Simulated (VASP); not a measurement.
# Zone-centre spectra of BN, part 2 of 6

Wanted: which zone-centre modes of BN show in Raman and infrared light. The cell has space group P6_3/mmc. The start is a cell from a database of measured crystal structures.

VASP 6.6.1, plane waves and PAW; the level of theory is named at each step.

So far. Step 3 (Relaxation): The forces stay under 1e-4 eV/Å, and the volume now lies +16.9 % from that of the session's start. The relaxed cell has a = 2.513, c = 7.670 Å (conventional setting).

The database entry behind the starting cell differs from later determinations by our own check (about 0.3 % short, minor phase), so it need not match the best structure at ambient conditions.

### 4. Modes at the zone centre

Level of this step: PBE; plane waves and PAW (N, B) (VASP).

IBRION = 8 with LEPSILON gives the zone-centre modes, the Born charges and the dielectric tensor by perturbation theory.

File INCAR:

```
SYSTEM = BN
PREC = Accurate
ENCUT = 520
EDIFF = 1E-08
NELM = 100
ISMEAR = 0
SIGMA = 0.01
LREAL = .FALSE.
ALGO = Normal
GGA = PE
NBANDS = 14
LWAVE = .FALSE.
LCHARG = .FALSE.
KPAR = 2
LEPSILON = .TRUE.
IBRION = 8
NSW = 1
```

File POSCAR:

```
BN
1.0
    2.5127266371      0.0000000000      0.0000000000
   -1.2563633186      2.1760851006      0.0000000000
    0.0000000000      0.0000000000      7.6695127631
N B
2 2
Direct
    0.6666666667      0.3333333333      0.2500000000
    0.3333333333      0.6666666667      0.7500000000
    0.6666666667      0.3333333333      0.7500000000
    0.3333333333      0.6666666667      0.2500000000
```

File KPOINTS:

```
Automatic mesh
0
Gamma
10 10 3
0 0 0
```

PAW data sets: N and B (PBE family, release 64).

Run with:

```console
$ mpirun -np 2 vasp_std
```

The program printed:

```text
[... set-up lines as in an earlier step ...]
 entering main loop
       N       E                     dE             d eps       ncg     rms          rms(c)
DAV:   1     0.637944526455E+02    0.63794E+02   -0.80383E+03   792   0.104E+03
DAV:   2    -0.342829975057E+02   -0.98077E+02   -0.88048E+02  1104   0.239E+02
DAV:   3    -0.388090559080E+02   -0.45261E+01   -0.44965E+01  1018   0.537E+01
DAV:   4    -0.388544336983E+02   -0.45378E-01   -0.45368E-01   946   0.596E+00
DAV:   5    -0.388550854491E+02   -0.65175E-03   -0.65138E-03  1042   0.681E-01    0.112E+01
DAV:   6    -0.355933352242E+02    0.32618E+01   -0.66673E+00   988   0.200E+01    0.503E+00
DAV:   7    -0.352906843551E+02    0.30265E+00   -0.55991E-01   976   0.579E+00    0.313E+00
DAV:   8    -0.351988288773E+02    0.91855E-01   -0.31267E-01   916   0.384E+00    0.478E-01
DAV:   9    -0.351950359709E+02    0.37929E-02   -0.17952E-02   910   0.109E+00    0.195E-01
DAV:  10    -0.351965473783E+02   -0.15114E-02   -0.15787E-03   850   0.334E-01    0.363E-02
DAV:  11    -0.351967306719E+02   -0.18329E-03   -0.15216E-04   946   0.106E-01    0.272E-02
DAV:  12    -0.351967422270E+02   -0.11555E-04   -0.35592E-05   874   0.450E-02    0.405E-03
DAV:  13    -0.351967424764E+02   -0.24937E-06   -0.15347E-06  1036   0.977E-03    0.106E-03
DAV:  14    -0.351967426235E+02   -0.14713E-06   -0.22229E-07   832   0.374E-03    0.369E-04
DAV:  15    -0.351967426232E+02    0.32514E-09   -0.25488E-09   794   0.493E-04
   1 F= -.35196743E+02 E0= -.35196743E+02  d E =-.332275E-63
 Linear response reoptimize wavefunctions to high precision
DAV:   1    -0.351967426202E+02    0.30443E-08   -0.95314E-10   632   0.275E-04
DAV:   2    -0.351967426202E+02   -0.11369E-10   -0.90947E-11   530   0.107E-04
 Linear response G [H, r] |phi>, progress :
  Direction:   1
       N       E                     dE             d eps       ncg     rms
RMM:   1    -0.569245124171E+02   -0.56925E+02    0.53210E+01  1652   0.698E+01
RMM:   2    -0.572476251135E+02   -0.32311E+00   -0.30338E+00  1301   0.149E+01
RMM:   3    -0.572826170388E+02   -0.34992E-01   -0.31036E-02  1399   0.139E+00
RMM:   4    -0.572839509402E+02   -0.13339E-02   -0.70496E-04  1469   0.210E-01
RMM:   5    -0.572839844404E+02   -0.33500E-04   -0.13375E-05  1476   0.334E-02
RMM:   6    -0.572839862672E+02   -0.18268E-05    0.47497E-06  1505   0.603E-03
RMM:   7    -0.572839866228E+02   -0.35563E-06   -0.17155E-04  1467   0.172E-03
RMM:   8    -0.572839865733E+02    0.49560E-07   -0.12823E-04  1227   0.851E-04
RMM:   9    -0.572839865496E+02    0.23693E-07   -0.11999E-04  1118   0.735E-04
RMM:  10    -0.572839865278E+02    0.21764E-07   -0.14214E-04  1031   0.714E-04
RMM:  11    -0.572839865239E+02    0.38646E-08   -0.12472E-04   982   0.710E-04
RMM:  12    -0.572839865326E+02   -0.86211E-08   -0.13325E-04   947   0.713E-04
 Linear response G [H, r] |phi>, progress :
  Direction:   2
       N       E                     dE             d eps       ncg     rms
RMM:   1    -0.605137512179E+02   -0.60514E+02   -0.13486E+01  1562   0.664E+01
RMM:   2    -0.612046047557E+02   -0.69085E+00   -0.19537E+00  1315   0.122E+01
RMM:   3    -0.612291783391E+02   -0.24574E-01   -0.21434E-02  1379   0.112E+00
RMM:   4    -0.612298461395E+02   -0.66780E-03   -0.49261E-04  1441   0.173E-01
RMM:   5    -0.612298602834E+02   -0.14144E-04   -0.91154E-06  1466   0.249E-02
RMM:   6    -0.612298599363E+02    0.34708E-06    0.12164E-05  1493   0.446E-03
RMM:   7    -0.612298609195E+02   -0.98321E-06    0.13550E-05  1451   0.138E-03
RMM:   8    -0.612298608175E+02    0.10201E-06    0.86952E-06  1173   0.845E-04
RMM:   9    -0.612298606203E+02    0.19727E-06    0.15295E-05  1053   0.782E-04
RMM:  10    -0.612298603355E+02    0.28473E-06    0.10826E-05   977   0.768E-04
RMM:  11    -0.612298606158E+02   -0.28029E-06    0.21626E-05   937   0.772E-04
 Linear response G [H, r] |phi>, progress :
  Direction:   3
       N       E                     dE             d eps       ncg     rms
RMM:   1    -0.557710911787E+02   -0.55771E+02    0.10911E+02  1436   0.784E+01
RMM:   2    -0.588696925075E+02   -0.30986E+01   -0.16543E+00  1293   0.104E+01
RMM:   3    -0.588941205706E+02   -0.24428E-01   -0.27406E-02  1329   0.104E+00
RMM:   4    -0.588946882211E+02   -0.56765E-03   -0.78136E-04  1390   0.186E-01
RMM:   5    -0.588947017326E+02   -0.13511E-04   -0.21951E-05  1385   0.266E-02
RMM:   6    -0.588947022738E+02   -0.54125E-06   -0.14266E-06  1347   0.541E-03
RMM:   7    -0.588947022960E+02   -0.22184E-07   -0.38051E-07  1220   0.117E-03
RMM:   8    -0.588947022967E+02   -0.66523E-09   -0.33278E-07  1181   0.456E-04
RMM:   9    -0.588947022979E+02   -0.12489E-08   -0.89369E-07  1055   0.324E-04
RMM:  10    -0.588947023008E+02   -0.28847E-08   -0.49361E-07   952   0.304E-04
RMM:  11    -0.588947023008E+02    0.34653E-10   -0.46710E-07   920   0.302E-04
RMM:  12    -0.588947023013E+02   -0.46781E-09   -0.49968E-07   857   0.302E-04
 Linear response to external field (no local field effect), progress :
  Direction:   1
       N       E                     dE             d eps       ncg     rms          rms(c)
RMM:   1    -0.416985610516E+00   -0.41699E+00   -0.18911E+00  1537   0.312E+00
RMM:   2    -0.429142358168E+00   -0.12157E-01   -0.44642E-03  1328   0.367E-01
RMM:   3    -0.429193556341E+00   -0.51198E-04   -0.63875E-05  1345   0.359E-02
RMM:   4    -0.429194354156E+00   -0.79781E-06   -0.11047E-06  1432   0.566E-03
RMM:   5    -0.429194367191E+00   -0.13035E-07   -0.23440E-08  1360   0.686E-04
RMM:   6    -0.429194367696E+00   -0.50478E-09   -0.53338E-09  1052   0.106E-04
 change of polarisation eV/A/(eV/A) component  1 :     0.858     0.210    -0.007
 dielectric tensor                  component  1 :     4.704     0.906    -0.030
 Linear response to external field (no local field effect), progress :
  Direction:   2
       N       E                     dE             d eps       ncg     rms          rms(c)
RMM:   1    -0.343056724573E+00   -0.34306E+00   -0.13768E+00  1497   0.300E+00
RMM:   2    -0.352272225413E+00   -0.92155E-02   -0.33087E-03  1337   0.341E-01
RMM:   3    -0.352315805434E+00   -0.43580E-04   -0.50961E-05  1360   0.335E-02
RMM:   4    -0.352316538592E+00   -0.73316E-06   -0.99458E-07  1427   0.544E-03
RMM:   5    -0.352316550259E+00   -0.11667E-07   -0.20581E-08  1341   0.677E-04
RMM:   6    -0.352316550509E+00   -0.24993E-09   -0.17464E-09  1069   0.108E-04
 change of polarisation eV/A/(eV/A) component  2 :     0.210     0.705    -0.008
 dielectric tensor                  component  2 :     0.906     4.040    -0.036
 Linear response to external field (no local field effect), progress :
  Direction:   3
[...]
RMM:   6    -0.406485430931E+00   -0.22221E-03    0.82319E-06  3186   0.138E-02    0.422E-03
RMM:   7    -0.406740686716E+00   -0.25526E-03   -0.20611E-06  3008   0.802E-03    0.449E-04
RMM:   8    -0.406747997400E+00   -0.73107E-05   -0.26804E-06  3253   0.930E-04    0.190E-04
RMM:   9    -0.406750485999E+00   -0.24886E-05    0.21023E-08  2937   0.382E-04    0.470E-05
RMM:  10    -0.406751691684E+00   -0.12057E-05    0.22011E-07  2770   0.136E-04    0.792E-06
 change of polarisation eV/A/(eV/A) component  2 :     0.067     0.762    -0.007
 dielectric tensor                  component  2 :     0.290     4.290    -0.031
 Linear response to external field, progress :
  Direction:   3
       N       E                     dE             d eps       ncg     rms          rms(c)
RMM:   1    -0.180198494022E+00   -0.18020E+00   -0.32398E-01  1515   0.226E+00
RMM:   2    -0.182881837509E+00   -0.26833E-02   -0.27067E-03  1299   0.385E-01    0.672E-01
RMM:   3    -0.149521190028E+00    0.33361E-01   -0.28035E-02  1171   0.976E-01    0.330E-01
RMM:   4    -0.150397680908E+00   -0.87649E-03   -0.24995E-02  1242   0.910E-01    0.114E-01
RMM:   5    -0.156917606347E+00   -0.65199E-02   -0.71009E-04  1295   0.186E-01    0.155E-02
RMM:   6    -0.157166321496E+00   -0.24872E-03   -0.33198E-05  1324   0.267E-02    0.675E-03
RMM:   7    -0.157497372368E+00   -0.33105E-03   -0.36000E-06  1335   0.121E-02    0.160E-03
RMM:   8    -0.157540309056E+00   -0.42937E-04   -0.36502E-07  1306   0.313E-03    0.409E-04
RMM:   9    -0.157534538276E+00    0.57708E-05   -0.33207E-08  1362   0.104E-03    0.562E-05
RMM:  10    -0.157533972790E+00    0.56549E-06   -0.18497E-09  1249   0.150E-04    0.266E-05
RMM:  11    -0.157534346217E+00   -0.37343E-06   -0.23223E-10  1026   0.789E-05    0.368E-06
 change of polarisation eV/A/(eV/A) component  3 :    -0.007    -0.008     0.277
 dielectric tensor                  component  3 :    -0.029    -0.036     2.194
 Linear response DOF=           4
 Linear response progress:
  Degree of freedom:   1/  4
       N       E                     dE             d eps       ncg     rms          rms(c)
RMM:   1    -0.238719143138E+00   -0.23872E+00    0.17339E-01  5630   0.356E+00
RMM:   2    -0.232735031372E+00    0.59841E-02   -0.48176E-03  4773   0.620E-01    0.270E-01
RMM:   3    -0.233829465169E+00   -0.10944E-02   -0.14517E-03  4556   0.239E-01    0.144E-01
RMM:   4    -0.236303521799E+00   -0.24741E-02   -0.11657E-03  4224   0.223E-01    0.261E-02
RMM:   5    -0.236324118618E+00   -0.20597E-04    0.11791E-04  5194   0.452E-02    0.174E-03
RMM:   6    -0.236328099349E+00   -0.39807E-05   -0.43068E-06  5314   0.448E-03    0.105E-03
RMM:   7    -0.236320921986E+00    0.71774E-05   -0.78364E-06  5256   0.138E-03    0.214E-04
RMM:   8    -0.236324909443E+00   -0.39875E-05   -0.13826E-05  4865   0.377E-04    0.382E-05
RMM:   9    -0.236325504875E+00   -0.59543E-06    0.11567E-06  5330   0.136E-04    0.114E-05
RMM:  10    -0.236325314222E+00    0.19065E-06   -0.20560E-06  5342   0.346E-05    0.270E-06
RMM:  11    -0.236325299507E+00    0.14715E-07   -0.12283E-06  5401   0.155E-05    0.711E-07
RMM:  12    -0.236325304159E+00   -0.46521E-08   -0.13779E-06  4420   0.112E-05    0.125E-07
RMM:  13    -0.236325291836E+00    0.12323E-07   -0.92658E-07  3505   0.107E-05    0.550E-08
 first order change of Fermi-energy   0.10468E-03
 force on displaced ion       1 direction 1 : -40.384   0.009   0.000
 Born effective charge ion    1 direction 1 :  -2.710  -0.001   0.000
 Linear response progress:
  Degree of freedom:   2/  4
       N       E                     dE             d eps       ncg     rms          rms(c)
RMM:   1    -0.269901472273E+00   -0.26990E+00    0.16959E-01  1816   0.317E+00
RMM:   2    -0.270903125058E+00   -0.10017E-02   -0.22543E-03  1595   0.361E-01    0.192E-01
RMM:   3    -0.271102603724E+00   -0.19948E-03   -0.15824E-03  1545   0.243E-01    0.859E-02
RMM:   4    -0.272118664096E+00   -0.10161E-02   -0.79730E-04  1570   0.166E-01    0.141E-02
RMM:   5    -0.272025998811E+00    0.92665E-04   -0.15138E-05  1697   0.298E-02    0.244E-03
RMM:   6    -0.272049976960E+00   -0.23978E-04   -0.76141E-07  1749   0.529E-03    0.699E-04
RMM:   7    -0.272038724200E+00    0.11253E-04   -0.69192E-08  1753   0.180E-03    0.159E-04
RMM:   8    -0.272038882877E+00   -0.15868E-06   -0.47125E-09  1798   0.544E-04    0.682E-05
RMM:   9    -0.272038337960E+00    0.54492E-06    0.34351E-09  1758   0.173E-04    0.232E-05
RMM:  10    -0.272038371431E+00   -0.33471E-07    0.58045E-09  1888   0.555E-05    0.290E-06
RMM:  11    -0.272038393100E+00   -0.21669E-07   -0.15190E-09  1868   0.217E-05    0.173E-06
RMM:  12    -0.272038375672E+00    0.17428E-07   -0.85161E-09  1731   0.174E-05    0.211E-07
RMM:  13    -0.272038377198E+00   -0.15262E-08   -0.16978E-09  1344   0.145E-05    0.103E-07
 first order change of Fermi-energy   0.52505E-04
 force on displaced ion       1 direction 3 :  -0.000   0.000 -13.912
 Born effective charge ion    1 direction 3 :   0.000  -0.000  -0.550
 Linear response progress:
  Degree of freedom:   3/  4
       N       E                     dE             d eps       ncg     rms          rms(c)
RMM:   1    -0.535047419407E-01   -0.53505E-01   -0.52845E-02  6791   0.168E+00
RMM:   2    -0.408973800054E-01    0.12607E-01    0.22566E-03  4819   0.408E-01    0.205E-01
RMM:   3    -0.415583991042E-01   -0.66102E-03   -0.45239E-03  4864   0.139E-01    0.113E-01
RMM:   4    -0.418985962997E-01   -0.34020E-03   -0.46184E-03  4655   0.143E-01    0.133E-02
RMM:   5    -0.414507406032E-01    0.44786E-03    0.10785E-04  5113   0.213E-02    0.183E-03
RMM:   6    -0.414600224468E-01   -0.92818E-05    0.39211E-07  5203   0.242E-03    0.868E-04
RMM:   7    -0.414521158830E-01    0.79066E-05   -0.23010E-05  5117   0.161E-03    0.103E-04
RMM:   8    -0.414537351867E-01   -0.16193E-05    0.49810E-06  5365   0.206E-04    0.635E-05
RMM:   9    -0.414540468228E-01   -0.31164E-06   -0.34238E-06  5119   0.113E-04    0.132E-05
RMM:  10    -0.414540009584E-01    0.45864E-07   -0.55556E-07  5515   0.298E-05    0.333E-06
RMM:  11    -0.414539362648E-01    0.64694E-07    0.25556E-07  5234   0.133E-05    0.898E-07
RMM:  12    -0.414539426690E-01   -0.64043E-08    0.61774E-07  4986   0.834E-06    0.411E-07
RMM:  13    -0.414539536617E-01   -0.10993E-07    0.68633E-07  3402   0.672E-06    0.824E-08
 first order change of Fermi-energy  -0.69180E-04
 force on displaced ion       3 direction 1 : -40.391   0.000   0.000
 Born effective charge ion    3 direction 1 :   2.712  -0.000   0.000
 Linear response progress:
  Degree of freedom:   4/  4
       N       E                     dE             d eps       ncg     rms          rms(c)
RMM:   1    -0.486076046749E-01   -0.48608E-01    0.39979E-02  2028   0.134E+00
RMM:   2    -0.491291876631E-01   -0.52158E-03   -0.82174E-04  1622   0.217E-01    0.141E-01
RMM:   3    -0.488331734906E-01    0.29601E-03   -0.64519E-05  1698   0.580E-02    0.845E-02
RMM:   4    -0.486398354673E-01    0.19334E-03   -0.82104E-05  1628   0.646E-02    0.858E-03
RMM:   5    -0.485248540580E-01    0.11498E-03   -0.11431E-05  1616   0.197E-02    0.236E-03
RMM:   6    -0.485032085803E-01    0.21645E-04   -0.77758E-07  1668   0.586E-03    0.908E-04
RMM:   7    -0.485074132779E-01   -0.42047E-05   -0.75802E-08  1687   0.197E-03    0.341E-04
RMM:   8    -0.485091265724E-01   -0.17133E-05   -0.23537E-08  1712   0.964E-04    0.698E-05
RMM:   9    -0.485097380970E-01   -0.61152E-06   -0.55843E-09  1740   0.139E-04    0.252E-05
RMM:  10    -0.485098601223E-01   -0.12203E-06   -0.81687E-09  1765   0.803E-05    0.492E-06
RMM:  11    -0.485098758984E-01   -0.15776E-07   -0.47233E-09  1892   0.260E-05    0.381E-06
RMM:  12    -0.485098874264E-01   -0.11528E-07   -0.25200E-09  1818   0.144E-05    0.602E-07
RMM:  13    -0.485098875606E-01   -0.13418E-09   -0.10260E-09  1495   0.834E-06    0.945E-08
 first order change of Fermi-energy   0.61718E-04
 force on displaced ion       3 direction 3 :  -0.000   0.000 -13.859
 Born effective charge ion    3 direction 3 :   0.000  -0.000   0.551
 Born effective charges drift removed
 Linear response finished
```

It took 3.8 min on 2 MPI ranks of AMD EPYC 7R13 (Zen 3), shared host; peak memory 0.55 GiB; 6.7 min of CPU time.

[end of part 2 of 6]

[Lines on the potential files, build, host, timing and source positions are cut from VASP's logs without a mark.]

[Logs are printed without paths, hosts, clocks, repeated set-up lines and the standing remarks that a program may print on its own settings, such as how far it seeks lower states.]

[Hosts, paths, dates, database ids (printed as entryN), source tags and the programs' standing remarks are cut or masked in the printed files.]
